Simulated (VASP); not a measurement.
A run of VASP 6.6.1:

INCAR

```
SYSTEM = TmCd
PREC = Accurate
ENCUT = 520
EDIFF = 1E-7
ISMEAR = -1
SIGMA = 0.05
LREAL = .FALSE.
LASPH = .TRUE.
NELM = 150
ALGO = Normal
ISIF = 2
LWAVE = .FALSE.
LCHARG = .FALSE.
ISPIN = 2
MAGMOM = 2 0
LORBIT = 11
LMAXMIX = 6
GGA = PE
NBANDS = 28
```

The input KPOINTS:

```
Automatic mesh
0
G
  7 7 7
  0 0 0
```

POSCAR

```
TmCd
1.0
    3.6450000000      0.0000000000      0.0000000000
    0.0000000000      3.6450000000      0.0000000000
    0.0000000000      0.0000000000      3.6450000000
Tm Cd
1 1
Direct
    0.5000000000      0.5000000000      0.5000000000
    0.0000000000      0.0000000000      0.0000000000
```

Potentials or basis: VASP PAW PBE potentials, release 64 (Tm, Cd).

Run with:

```sh
$ cat potpaw_PBE.64/Tm/POTCAR potpaw_PBE.64/Cd/POTCAR > POTCAR
$ mpirun -np 1 vasp_std > vasp.out
```

Hardware: 1 thread of AMD EPYC 9R45 (Zen 5) (shared host).

Question: How long does it take, and how much memory?

Answer: It took 61 s on 1 thread of AMD EPYC 9R45 (Zen 5), on a shared host, peak memory 0.18 GiB. Counts: scf iterations 26, k points 20.
